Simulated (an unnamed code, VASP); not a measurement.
# Cross-check of Sn between VASP and the unnamed code, part 2 of 2

One calculation is typed for both programs; each brings its own data sets. How far apart do they land? The structure shown is the end of the unnamed-code relaxation below.

VASP 6.6.1 and the unnamed code.

So far. Step 3 (VASP: single point, LDA, pair 1): The run ends at a pressure of 0.63 GPa, with forces up to 8.7e-4 eV/Å.

## Step 6: VASP: single point, LDA, pair 2

Level of this step: LDA; plane waves and PAW (Sn_d) (VASP).

The same cell, functional (in two slightly different forms), mesh and smearing now go to VASP, with its own data sets.

INCAR reads:

```
SYSTEM = Sn
PREC = Accurate
ENCUT = 500
EDIFF = 1E-06
NELM = 120
ISMEAR = 1
SIGMA = 0.2
LREAL = .FALSE.
ALGO = Normal
GGA = PW92
NBANDS = 20
LORBIT = 11
LWAVE = .FALSE.
LCHARG = .FALSE.
ISIF = 2
LASPH = .TRUE.
GGA_COMPAT = .FALSE.
KPAR = 2
```

POSCAR reads:

```
Sn
1.0
   -0.0690058532      3.2324585266      3.2324585266
    3.2324585266     -0.0690058532      3.2324585266
    3.2324585266      3.2324585266     -0.0690058532
Sn
2
Direct
    0.4981353846      0.4981353846      0.4981353846
    0.7518646154      0.7518646154      0.7518646154
```

KPOINTS reads:

```
Automatic mesh
0
Gamma
12 12 12
0 0 0
```

PAW data sets: Sn_d (LDA family, release 64).

On the command line:

```console
$ mpirun -np 2 vasp_std
```

Numbers of over 12 decimals in the logs are rounded to 6 here.

The program printed:

```text
[banner, memory and clock lines left out]
running    2 mpi-ranks, on    1 nodes
[...]
[... a notice as in an earlier step ...]

 LDA part: xc-table for (Slater(with rela. corr.)+PW92), standard interpolation
 POSCAR, INCAR and KPOINTS ok, starting setup
[...]
entering main loop
       N       E                     dE             d eps       ncg     rms          rms(c)
DAV:   1     0.221763107303E+03    0.22176E+03   -0.14758E+04  7636   0.198E+03
DAV:   2     0.147777627625E+02   -0.20699E+03   -0.20335E+03  7588   0.439E+02
DAV:   3    -0.826489075963E+01   -0.23043E+02   -0.22914E+02  8580   0.143E+02
DAV:   4    -0.901272557876E+01   -0.74783E+00   -0.74743E+00  8580   0.292E+01
[...]
DAV:   9    -0.891925192212E+01   -0.77653E-04   -0.19482E-04  9784   0.106E-01    0.179E-02
DAV:  10    -0.891925530456E+01   -0.33824E-05   -0.15986E-05  9048   0.434E-02    0.340E-03
DAV:  11    -0.891925560170E+01   -0.29714E-06   -0.14368E-06  6736   0.829E-03
   1 F= -.89192556E+01 E0= -.89193001E+01  d E =0.133637E-03
```

OUTCAR, selected parts (step 6):

```text
  Total       -0.5108226     -0.5108226     -0.5108226      0.2550320      0.2550320      0.2550320
  in kB      -11.7399175    -11.7399175    -11.7399175      5.8612416      5.8612416      5.8612416
  external PRESSURE =     -11.7399175 kB  Pullay stress =       0.0000000 kB

 POSITION                                       TOTAL-FORCE (eV/Angst)
 -----------------------------------------------------------------------------------
      3.18603      3.18603      3.18603        -0.000270     -0.000270     -0.000270
      4.80886      4.80886      4.80886         0.000270      0.000270      0.000270
 -----------------------------------------------------------------------------------
    total drift:                                0.000000      0.000000      0.000000

  FREE ENERGIE OF THE ION-ELECTRON SYSTEM (eV)
  ---------------------------------------------------
  free  energy   TOTEN  =        -8.9192556017 eV

  energy  without entropy=       -8.9193892389  energy(sigma->0) =       -8.91930015

[... 1 part as in an earlier step ...]

[... 2 further parts left out ...]
[key lines of the parts left out:]
E-fermi :   5.1489
```

The run ends at a pressure of -1.17 GPa, with forces up to 4.7e-4 eV/Å.

## Step 7: Side by side

Both answers:

```csv
quantity,unnamed code,VASP,difference
pressure (GPa),-1.17,-1.17,0.00
```

## Step 8: unnamed code: relaxation, LDA

This run makes the geometry at which the two programs are then compared. The cell compared in this pair holds 70.70 Å³, against 69.71 Å³ for the pair before.

The structure compared here is the end of the unnamed-code relaxation.

input.yaml reads:

```yaml
crystal:
  lattice:
    - [-0.0905840517, 3.2432476259, 3.2432476259]
    - [3.2432476259, -0.0905840517, 3.2432476259]
    - [3.2432476259, 3.2432476259, -0.0905840517]
  atoms:
    - { symbol: Sn, position: [0.4981353846, 0.4981353846, 0.4981353846] }
    - { symbol: Sn, position: [0.7518646154, 0.7518646154, 0.7518646154] }
  conventional_axes: [[-1, 1, 0], [0, -1, 1], [1, 1, 1]]
kpoints:
  mp_grid: { grid: [12, 12, 12] }
hamiltonian:
  xc: lda
  pseudopotentials: { kind: paw, paw: { folder: soft_1 }, xc_functional: pbe }
scf:
  occupations: { method: methfessel_paxton, width: 0.2 }
output:
  forces: true
  stress: true
  eigenvalues: true
relax:
  adjacent_minimum: "off"
  f_tol: 0.001
  max_steps: 60
  cell: { stress_tol: 0.01, fix: [a, b, gamma] }
```

On the command line:

```console
$ dft run input.yaml --threads 4 --pin off --max-ram 10240MiB --backend cpu --events-out ev --progress --plain --runs-dir out
```

The program printed:

```text
[...]
Crystal: 2 atoms, lattice volume = 71.087 Å³
Basis set: ecut = 420 eV, 1387 PW (Γ)
Bands: 18, of which v1, the nominal top of the filled ones, is band 14 counted from 1 (13 counted from 0)
Symmetry: 12 space group operations
[...]
k-points: 189 of 1728
[...]
k-point 188: bands = [... 10 lower, -1.6075, 0.9479, 5.8767, 5.8767, 6.5503, 10.1706, 10.1706, 12.4633]
--- Relaxed structure (5 steps of the walk, 5 accepted, 1 SCFs on fresh bases) ---
[...]
cell:  # Å, volume = 70.6998 Å³
    - [-0.102193, 3.231638, 3.231638]
    - [3.231638, -0.102193, 3.231638]
    - [3.231638, 3.231638, -0.102193]
  atoms:
    - { symbol: Sn, position: [0.497289, 0.497289, 0.497289] }
    - { symbol: Sn, position: [0.752711, 0.752711, 0.752711] }
[key lines of the parts left out:]
SCF converged after 6 iterations
Free energy (F): -11759.115649 eV
Fermi energy:    7.104724 eV
P = ⅓ Tr σ = -1.7031 GPa (-17.031 kbar)
```

Elapsed: 42 s, on 4 threads of Intel Xeon at 2.50GHz (Skylake/Cascade Lake), shared host; peak memory 0.54 GiB.

## Step 9: VASP: single point, LDA, pair 3

The same cell, functional (in two slightly different forms), mesh and smearing now go to VASP, with its own data sets.

INCAR is that of step 6.

POSCAR reads:

```
Sn
1.0
   -0.1021934990      3.2316381786      3.2316381786
    3.2316381786     -0.1021934990      3.2316381786
    3.2316381786      3.2316381786     -0.1021934990
Sn
2
Direct
    0.4972893227      0.4972893227      0.4972893227
    0.7527106773      0.7527106773      0.7527106773
```

KPOINTS is that of step 6.

On the command line:

```console
$ mpirun -np 2 vasp_std
```

The program printed:

```text
[... set-up lines as in an earlier step ...]
 entering main loop
       N       E                     dE             d eps       ncg     rms          rms(c)
DAV:   1     0.222766165370E+03    0.22277E+03   -0.14753E+04  7592   0.197E+03
DAV:   2     0.150150148180E+02   -0.20775E+03   -0.20399E+03  7584   0.440E+02
DAV:   3    -0.823256539030E+01   -0.23248E+02   -0.23089E+02  8640   0.144E+02
DAV:   4    -0.899021253325E+01   -0.75765E+00   -0.75721E+00  8544   0.294E+01
[...]
DAV:   9    -0.890100613236E+01   -0.73566E-04   -0.21577E-04  9780   0.113E-01    0.200E-02
DAV:  10    -0.890101148048E+01   -0.53481E-05   -0.17218E-05  8712   0.444E-02    0.339E-03
DAV:  11    -0.890101180005E+01   -0.31957E-06   -0.15240E-06  6860   0.928E-03
   1 F= -.89010118E+01 E0= -.89011021E+01  d E =0.270753E-03
```

OUTCAR, selected parts (step 9):

```text
  Total       -0.7559750     -0.7559750     -0.7559750      0.3768654      0.3768654      0.3768654
  in kB      -17.1316667    -17.1316667    -17.1316667      8.5404058      8.5404058      8.5404058
  external PRESSURE =     -17.1316667 kB  Pullay stress =       0.0000000 kB

 POSITION                                       TOTAL-FORCE (eV/Angst)
 -----------------------------------------------------------------------------------
      3.16330      3.16330      3.16330        -0.000238     -0.000238     -0.000238
      4.78805      4.78805      4.78805         0.000238      0.000238      0.000238
 -----------------------------------------------------------------------------------
    total drift:                                0.000000      0.000000      0.000000

  FREE ENERGIE OF THE ION-ELECTRON SYSTEM (eV)
  ---------------------------------------------------
  free  energy   TOTEN  =        -8.9010118000 eV

  energy  without entropy=       -8.9012825528  energy(sigma->0) =       -8.90110205

[... 1 part as in an earlier step ...]

[... 2 further parts left out ...]
[key lines of the parts left out:]
E-fermi :   5.0073
```

The run ends at a pressure of -1.71 GPa, with forces up to 4.1e-4 eV/Å.

## Step 10: Comparison

Both answers:

```csv
quantity,unnamed code,VASP,difference
pressure (GPa),-1.70,-1.71,+0.01
```

## Step 11: Results

| Property | Result |
| --- | --- |
| difference in pressure (single point, LDA, pair 1) | -0.012 GPa |
| difference in pressure (single point, LDA, pair 2) | 0.0037 GPa |
| difference in pressure (single point, LDA, pair 3) | 0.010 GPa |

In words: The difference in pressure is -0.012 GPa (single point, LDA, pair 1), within the 1 GPa picked in this series as the mark of a large difference. 2 further pairs of this series are not shown here. How closely two codes agree says nothing of how well the functional describes the real material.

[Lines on the potential files, build, host, timing and source positions are cut from VASP's logs without a mark.]

[Logs are printed without paths, hosts, clocks, repeated set-up lines and the standing remarks that a program may print on its own settings, such as how far it seeks lower states.]

[Hosts, paths, dates, database ids (printed as entryN), source tags and the programs' standing remarks are cut or masked in the printed files.]

[VASP runs that did not converge can be left out without a line of their own.]
